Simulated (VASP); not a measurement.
# Driving VASP from ASE on GaSb, part 2 of 3

Do ASE scripts that read GaSb from different structure formats give one answer, and do several routes find one equilibrium volume? All runs use PBEsol. Left out of this account: 1 further run (self-consistent run: a reference on another mesh). The start is a computed cell from the Materials Project.

VASP 6.6.1, plane waves and PAW; the level of theory is named at each step.

So far. Step 3 (Self-consistent run (PBEsol, through ASE), try 2): The energy lies +0.73 meV an atom from the first script, since this cell and mesh sample the zone at other points.

### 4. Full relaxation (PBEsol, through ASE)

Level of this step: PBEsol; plane waves and PAW (Ga_d, Sb) (VASP).

System of this step: GaSb. It takes space group F-43m (No. 216, cubic). Conventional cell: a = 6.137 Å, b = 6.137 Å, c = 6.137 Å, α = 90.00°, β = 90.00°, γ = 90.00°. Nearest to Ga lie 4 Sb at 2.66 Å. Nearest to Sb lie 4 Ga at 2.66 Å. Farther neighbours are not listed.

The start need not lie at this functional's minimum. ISIF = 3 frees volume, shape and positions, and EDIFFG sets the threshold on forces and stress at which the search stops.

run.py reads:

```python
import numpy as np
from ase.calculators.vasp import Vasp
from ase.io import read

atoms = read('GaSb.cif')

calc = Vasp(
    xc='pbesol',
    pp='PBE',
    prec='Accurate',
    encut=400,
    ediff=1e-06,
    nelm=100,
    ismear=-1,
    sigma=0.05,
    lreal=False,
    algo='Normal',
    nbands=15,
    lorbit=11,
    lwave=False,
    lcharg=False,
    kpar=2,
    ibrion=2,
    nsw=60,
    isif=3,
    ediffg=-0.01,
    pp_version='64',
    setups={'Ga': '_d', 'Sb': ''},
    kpts=(11, 11, 11),
    gamma=True,
    txt='vasp.out',
)
atoms.calc = calc

print("energy (eV):", round(atoms.get_potential_energy(), 6))
print("Fermi level (eV):", round(calc.get_fermi_level(), 4))
print("forces (eV/A):")
print(np.round(atoms.get_forces(), 4))
print("stress (GPa, Voigt, tension positive):", np.round(atoms.get_stress() * 160.21766, 3))
print("cell (A, degrees):", np.round(atoms.cell.cellpar(), 4))
print("volume (A^3):", round(atoms.get_volume(), 4))
print("positions:")
print(np.round(atoms.get_scaled_positions(), 5))
```

GaSb.cif reads:

```cif
data_GaSb
_cell_length_a 4.33966184
_cell_length_b 4.33966184
_cell_length_c 4.33966184
_cell_angle_alpha 60.00000000
_cell_angle_beta 60.00000000
_cell_angle_gamma 60.00000000
_space_group_name_H-M_alt 'P1'
_space_group_name_Hall 'P 1'
_space_group_IT_number 1
loop_
_space_group_symop_operation_xyz
'x,y,z'
loop_
_atom_site_label
_atom_site_type_symbol
_atom_site_symmetry_multiplicity
_atom_site_Wyckoff_symbol
_atom_site_fract_x
_atom_site_fract_y
_atom_site_fract_z
_atom_site_occupancy
Ga1 Ga 1 a 0.0000000000 0.0000000000 0.0000000000 1
Sb1 Sb 1 a 0.7500000000 0.7500000000 0.7500000000 1
```

PAW data sets: Ga_d and Sb (PBE family, release 64).

The run is started by

```
> export ASE_VASP_COMMAND="mpirun -np 2 vasp_std"
> python run.py
```

What it wrote:

```text
energy (eV): -8.153563
Fermi level (eV): 4.8599
forces (eV/A):
[[-0.  0. -0.]
 [ 0. -0.  0.]]
stress (GPa, Voigt, tension positive): [-0.014 -0.014 -0.014 -0.    -0.    -0.   ]
cell (A, degrees): [ 4.3191  4.3191  4.3191 60.     60.     60.    ]
volume (A^3): 56.9728
positions:
[[0.   0.   0.  ]
 [0.75 0.75 0.75]]
```

Elapsed: 34 s, on 2 MPI ranks of AMD EPYC 7R43, shared host; peak memory 0.3 GiB.

The INCAR that ASE wrote:

```
ENCUT = 400.000000
SIGMA = 0.050000
EDIFF = 1.00e-06
EDIFFG = -1.00e-02
ALGO = Normal
GGA = PS
PREC = Accurate
IBRION = 2
ISIF = 3
ISMEAR = -1
KPAR = 2
LORBIT = 11
NBANDS = 15
NELM = 100
NSW = 60
LCHARG = .FALSE.
LWAVE = .FALSE.
LREAL = .FALSE.
```

The KPOINTS that ASE wrote:

```
KPOINTS created by Atomic Simulation Environment
0
Gamma
11 11 11
0 0 0
```

vasp.out:

```text
[banner, memory and clock lines left out]
running    2 mpi-ranks, on    1 nodes
 distrk:  each k-point on    1 cores,    2 groups
 distr:  one band on    1 cores,    1 groups

 POSCAR found type information on POSCAR GaSb
 POSCAR found :  2 types and       2 ions
 [... a notice as in an earlier step ...]

 LDA part: xc-table for (Slater+PW92), standard interpolation
 POSCAR, INCAR and KPOINTS ok, starting setup
 FFT: planning ... GRIDC
 FFT: planning ... GRID_SOFT
 FFT: planning ... GRID
 WAVECAR not read
 entering main loop
       N       E                     dE             d eps       ncg     rms          rms(c)
DAV:   1     0.722263155840E+02    0.72226E+02   -0.76446E+03  1696   0.126E+03
DAV:   2    -0.282155448154E+01   -0.75048E+02   -0.72678E+02  1918   0.265E+02
DAV:   3    -0.815598495330E+01   -0.53344E+01   -0.53119E+01  1995   0.620E+01
DAV:   4    -0.824736197927E+01   -0.91377E-01   -0.91364E-01  2056   0.918E+00
DAV:   5    -0.824959008016E+01   -0.22281E-02   -0.22281E-02  2158   0.126E+00    0.309E+00
DAV:   6    -0.817681571443E+01    0.72774E-01   -0.87033E-02  2178   0.512E+00    0.181E+00
DAV:   7    -0.815164418461E+01    0.25172E-01   -0.42927E-02  2072   0.194E+00    0.363E-01
DAV:   8    -0.815164955457E+01   -0.53700E-05   -0.48450E-03  2221   0.867E-01    0.951E-02
DAV:   9    -0.815193262257E+01   -0.28307E-03   -0.44620E-04  1911   0.175E-01    0.361E-02
DAV:  10    -0.815192874237E+01    0.38802E-05   -0.19466E-05  2247   0.404E-02    0.102E-02
DAV:  11    -0.815193821067E+01   -0.94683E-05   -0.12157E-05  1869   0.250E-02    0.423E-03
DAV:  12    -0.815193837905E+01   -0.16838E-06   -0.48582E-07  1708   0.712E-03
   1 F= -.81519384E+01 E0= -.81517884E+01  d E =-.815194E+01
 curvature:   0.00 expect dE= 0.000E+00 dE for cont linesearch  0.000E+00
 trial: gam= 0.00000 g(F)=  0.781E-46 g(S)=  0.466E-02 ort = 0.000E+00 (trialstep = 0.100E+01)
 search vector abs. value=  0.466E-02
 bond charge predicted
       N       E                     dE             d eps       ncg     rms          rms(c)
DAV:   1    -0.820663831813E+01   -0.54700E-01   -0.66621E-01  2107   0.131E+01    0.133E+00
DAV:   2    -0.816471326741E+01    0.41925E-01   -0.79279E-02  2072   0.544E+00    0.597E-01
DAV:   3    -0.815473332266E+01    0.99799E-02   -0.99005E-03  2142   0.157E+00    0.146E-01
DAV:   4    -0.815360846755E+01    0.11249E-02   -0.11394E-03  1856   0.414E-01    0.471E-02
DAV:   5    -0.815351029406E+01    0.98173E-04   -0.81832E-05  2038   0.109E-01    0.115E-02
DAV:   6    -0.815350943260E+01    0.86146E-06   -0.71727E-06  2129   0.409E-02
   2 F= -.81535094E+01 E0= -.81533789E+01  d E =-.157105E-02
 trial-energy change:   -0.001571  1 .order   -0.001811   -0.004655    0.001034
 step:   0.7741(harm=  0.8183)  dis= 0.00000  next Energy=    -8.153629 (dE=-0.169E-02)
 bond charge predicted
       N       E                     dE             d eps       ncg     rms          rms(c)
DAV:   1    -0.815640845313E+01   -0.28982E-02   -0.34701E-02  2100   0.307E+00    0.297E-01
DAV:   2    -0.815428968142E+01    0.21188E-02   -0.37959E-03  2079   0.114E+00    0.136E-01
DAV:   3    -0.815376340812E+01    0.52627E-03   -0.57212E-04  2135   0.384E-01    0.307E-02
DAV:   4    -0.815370697689E+01    0.56431E-04   -0.60578E-05  1990   0.102E-01    0.103E-02
DAV:   5    -0.815370153326E+01    0.54436E-05   -0.39135E-06  1988   0.237E-02    0.274E-03
DAV:   6    -0.815370139355E+01    0.13971E-06   -0.49748E-07  1008   0.117E-02
   3 F= -.81537014E+01 E0= -.81535631E+01  d E =-.176301E-02
 curvature:  -0.38 expect dE=-0.690E-06 dE for cont linesearch -0.690E-06
 trial: gam= 0.00000 g(F)=  0.545E-45 g(S)=  0.179E-05 ort =-0.913E-04 (trialstep = 0.955E+00)
 search vector abs. value=  0.179E-05
 reached required accuracy - stopping structural energy minimisation
```

From OUTCAR (step 4):

```text
  LATTYP: Found a face centered cubic cell.
 ALAT       =     6.1372086302

The static configuration has the point symmetry T_d .

 Found     56 irreducible k-points:

   NELECT =      18.0000    total number of electrons

 E-fermi :   4.8599

 k-point     1 :       0.0000    0.0000    0.0000
  band No.  band energies     occupation
    ...
      6      -6.7586      2.00000
      7       4.7794      1.66689
      8       4.7794      1.66687
      9       4.7794      1.66687
     10       4.8036      1.50999
     11       7.5352      0.00000
     12       7.5352      0.00000
     13       7.5352      0.00000
     14      10.4105      0.00000
     15      13.3894      0.00000

 k-point     2 :       0.0909    0.0000   -0.0000
  band No.  band energies     occupation
    ...
      5     -10.1738      2.00000
      6      -6.6728      2.00000
      7       3.3325      2.00000
      8       4.6323      1.97912
      9       4.6323      1.97912
     10       5.7075      0.00000
     11       7.7361      0.00000
     12       7.7361      0.00000
     13       7.8427      0.00000
     14      10.9081      0.00000
    ...

  Total        0.0049758      0.0049758      0.0049758      0.0000000      0.0000000      0.0000000
  in kB        0.1399271      0.1399271      0.1399271      0.0000000      0.0000000      0.0000000
  external PRESSURE =       0.1399271 kB  Pullay stress =       0.0000000 kB

  energy-cutoff  :      400.00
  volume of cell :       56.97
      direct lattice vectors                 reciprocal lattice vectors
     4.319109813 -0.000000000 -0.000000000     0.231529191 -0.133673441 -0.094521396
     2.159554907  3.740458820  0.000000000     0.000000000  0.267346881 -0.094521396
     2.159554907  1.246819607  3.526538395     0.000000000 -0.000000000  0.283564189

 POSITION                                       TOTAL-FORCE (eV/Angst)
 -----------------------------------------------------------------------------------
      0.00000      0.00000      0.00000        -0.000000      0.000000     -0.000000
      6.47866      3.74046      2.64490         0.000000     -0.000000      0.000000
 -----------------------------------------------------------------------------------
    total drift:                               -0.000002     -0.000001     -0.000001

  FREE ENERGIE OF THE ION-ELECTRON SYSTEM (eV)
  ---------------------------------------------------
  free  energy   TOTEN  =        -8.1537013935 eV

  energy  without entropy=       -8.1534248845  energy(sigma->0) =       -8.15356314

 reached required accuracy - stopping structural energy minimisation

 total charge
# of ion       s       p       d       tot
------------------------------------------
    1        0.911   0.769   9.963  11.643
    2        1.131   1.338   0.028   2.497
--------------------------------------------------
tot          2.042   2.107   9.991  14.140

[... 5 parts as in an earlier step ...]

[... 6 further parts left out ...]
```

The run keeps the 24 symmetry operations of its start, so it cannot find a distortion of lower symmetry.

Relaxation path:

| step | energy less that of the first step (eV) | largest force (eV/Å) | pressure (GPa) | volume (Å³) |
| --- | --- | --- | --- | --- |
| 1 | 0.0000 | 0.0000 | -0.70 | 57.79 |
| 2 | -0.0016 | 0.0000 | 0.16 | 56.74 |
| 3 | -0.0018 | 0.0000 | 0.01 | 56.97 |

| conventional cell, symmetrised | before | after | change |
| --- | --- | --- | --- |
| a (Å) | 6.137 | 6.108 | -0.5 % |
| b (Å) | 6.137 | 6.108 | -0.5 % |
| c (Å) | 6.137 | 6.108 | -0.5 % |
| volume (Å³/atom) | 28.89 | 28.49 | -1.4 % |

The relaxed structure:

```
Ga Sb
1.0
     4.31911    0.00000    0.00000
     2.15955    3.74046    0.00000
     2.15955    1.24682    3.52654
Ga Sb
1 1
Direct
  0.00000 0.00000 0.00000
  0.75000 0.75000 0.75000
```

Numbers from this step:

```yaml
electrons: 18
bands: 15
irreducible_k_points: 56
free_energy_toten: -8.154 eV
energy_at_zero_smearing: -8.154 eV
fermi_energy: 4.860 eV
pressure: 0.01399 GPa
scf_cycles_over_all_ionic_steps: 24
```

It ends with forces that vanish by symmetry and a pressure of 0.01 GPa.

### 5. Equation of state by an ASE loop (PBEsol)

An ASE loop scales the volume and fits the energies, which gives the bulk modulus from energies alone.

run.py reads:

```python
import numpy as np
from ase.calculators.vasp import Vasp
from ase.io import read
from ase.eos import EquationOfState
from ase.units import GPa

atoms = read('structure.vasp')

calc = Vasp(
    xc='pbesol',
    pp='PBE',
    prec='Accurate',
    encut=400,
    ediff=1e-06,
    nelm=100,
    ismear=-1,
    sigma=0.05,
    lreal=False,
    algo='Normal',
    nbands=15,
    lorbit=11,
    lwave=False,
    lcharg=False,
    kpar=2,
    isif=2,
    pp_version='64',
    setups={'Ga': '_d', 'Sb': ''},
    kpts=(11, 11, 11),
    gamma=True,
    txt='vasp.out',
)
atoms.calc = calc

cell, volumes, energies = atoms.get_cell(), [], []
for x in [0.94, 0.96, 0.98, 1.0, 1.02, 1.04, 1.06]:
    atoms.set_cell(cell * x ** (1 / 3), scale_atoms=True)
    volumes.append(atoms.get_volume())
    energies.append(atoms.get_potential_energy())
    print(f"{x:.2f}  V = {volumes[-1]:.4f} A^3  E = {energies[-1]:.6f} eV")
v0, e0, b0 = EquationOfState(volumes, energies, eos="birchmurnaghan").fit()
print(f"V0 = {v0:.4f} A^3  E0 = {e0:.6f} eV  B0 = {b0 / GPa:.2f} GPa")
```

structure.vasp reads:

```
GaSb
1.0
    0.0000000000      3.0686043160      3.0686043160
    3.0686043160      0.0000000000      3.0686043160
    3.0686043160      3.0686043160      0.0000000000
Ga Sb
1 1
Direct
    0.0000000000      0.0000000000      0.0000000000
    0.7500000000      0.7500000000      0.7500000000
```

What it wrote:

```text
0.94  V = 54.3226 A^3  E = -8.128060 eV
0.96  V = 55.4784 A^3  E = -8.144500 eV
0.98  V = 56.6342 A^3  E = -8.152094 eV
1.00  V = 57.7900 A^3  E = -8.151788 eV
1.02  V = 58.9458 A^3  E = -8.144488 eV
1.04  V = 60.1016 A^3  E = -8.130813 eV
1.06  V = 61.2574 A^3  E = -8.111538 eV
V0 = 57.1623 A^3  E0 = -8.152889 eV  B0 = 51.33 GPa
```

It took 1.8 min on 2 MPI ranks; peak memory 0.32 GiB; 3.4 min of CPU time.

The INCAR that ASE wrote:

```
ENCUT = 400.000000
SIGMA = 0.050000
EDIFF = 1.00e-06
ALGO = Normal
GGA = PS
PREC = Accurate
ISIF = 2
ISMEAR = -1
KPAR = 2
LORBIT = 11
NBANDS = 15
NELM = 100
LCHARG = .FALSE.
LWAVE = .FALSE.
LREAL = .FALSE.
```

ASE turned this into the KPOINTS:

```
KPOINTS created by Atomic Simulation Environment
0
Gamma
11 11 11
0 0 0
```

vasp.out (the last of its runs):

```text
[banner, memory and clock lines left out]
running    2 mpi-ranks, on    1 nodes
 distrk:  each k-point on    1 cores,    2 groups
 distr:  one band on    1 cores,    1 groups

 POSCAR found type information on POSCAR GaSb
 POSCAR found :  2 types and       2 ions
 [... a notice as in an earlier step ...]

 LDA part: xc-table for (Slater+PW92), standard interpolation
 POSCAR, INCAR and KPOINTS ok, starting setup
 FFT: planning ... GRIDC
 FFT: planning ... GRID_SOFT
 FFT: planning ... GRID
 WAVECAR not read
 WARNING: random wavefunctions but no delay for mixing, default for NELMDL
 entering main loop
       N       E                     dE             d eps       ncg     rms          rms(c)
DAV:   1     0.723338896833E+02    0.72334E+02   -0.76957E+03  1704   0.124E+03
DAV:   2    -0.276169282439E+01   -0.75096E+02   -0.72729E+02  1925   0.261E+02
DAV:   3    -0.810652780953E+01   -0.53448E+01   -0.53288E+01  2037   0.623E+01
DAV:   4    -0.819540975514E+01   -0.88882E-01   -0.88869E-01  1991   0.903E+00
DAV:   5    -0.819773197243E+01   -0.23222E-02   -0.23222E-02  2210   0.127E+00    0.287E+00
DAV:   6    -0.813285014338E+01    0.64882E-01   -0.85922E-02  2172   0.490E+00    0.166E+00
DAV:   7    -0.811153425934E+01    0.21316E-01   -0.36295E-02  2086   0.177E+00    0.357E-01
DAV:   8    -0.811145300810E+01    0.81251E-04   -0.45961E-03  2239   0.818E-01    0.780E-02
DAV:   9    -0.811174170466E+01   -0.28870E-03   -0.41533E-04  1911   0.175E-01    0.288E-02
DAV:  10    -0.811175284343E+01   -0.11139E-04   -0.25236E-05  2200   0.457E-02    0.705E-03
DAV:  11    -0.811176026720E+01   -0.74238E-05   -0.95289E-06  1883   0.199E-02    0.388E-03
DAV:  12    -0.811176062953E+01   -0.36234E-06   -0.75830E-07  1743   0.855E-03
   1 F= -.81117606E+01 E0= -.81115380E+01  d E =-.445269E-03
```

From OUTCAR (step 5):

```text
   ENCUT  =  400.0 eV  29.40 Ry    5.42 a.u.   7.22  7.22  7.22*2*pi/ulx,y,z

   NELECT =      18.0000    total number of electrons

 E-fermi :   4.1252

 k-point     1 :       0.0000    0.0000    0.0000
  band No.  band energies     occupation
    ...
      6      -6.9877      2.00000
      7       3.5897      1.99996
      8       4.0659      1.53244
      9       4.0659      1.53242
     10       4.0659      1.53242
     11       6.8367      0.00000
     12       6.8367      0.00000
     13       6.8367      0.00000
     14       9.6230      0.00000
     15      12.5324      0.00000

  Total       -1.2133436     -1.2133436     -1.2133436     -0.0000000      0.0000000     -0.0000000
  in kB      -31.7348057    -31.7348057    -31.7348057     -0.0000000      0.0000000     -0.0000000
  external PRESSURE =     -31.7348057 kB  Pullay stress =       0.0000000 kB

 POSITION                                       TOTAL-FORCE (eV/Angst)
 -----------------------------------------------------------------------------------
      0.00000      0.00000      0.00000         0.000000      0.000000     -0.000000
      4.69318      4.69318      4.69318        -0.000000     -0.000000      0.000000
 -----------------------------------------------------------------------------------
    total drift:                                0.000000      0.000000      0.000000

  FREE ENERGIE OF THE ION-ELECTRON SYSTEM (eV)
  ---------------------------------------------------
  free  energy   TOTEN  =        -8.1117606295 eV

  energy  without entropy=       -8.1113153606  energy(sigma->0) =       -8.11153800

[... 3 parts as in an earlier step ...]

[... 13 further parts left out ...]
```

Numbers from this step:

- bulk modulus: 51.33 GPa
- equilibrium volume of the fit: 28.58 Å³/atom

The fitted volume lies +0.33 % from the relaxed one.

(Part 2 of 3 ends here.)

[Lines on the potential files, build, host, timing and source positions are cut from VASP's logs without a mark.]

[Logs are printed without paths, hosts, clocks, repeated set-up lines and the standing remarks that a program may print on its own settings, such as how far it seeks lower states.]

[Hosts, paths, dates, database ids (printed as entryN), source tags and the programs' standing remarks are cut or masked in the printed files.]

[A measured line is paired with the nearest computed mode of its activity, which favours agreement.]

[In band tables of VASP the shares of atoms and orbitals are scaled to a sum of 1 inside the atoms' spheres.]
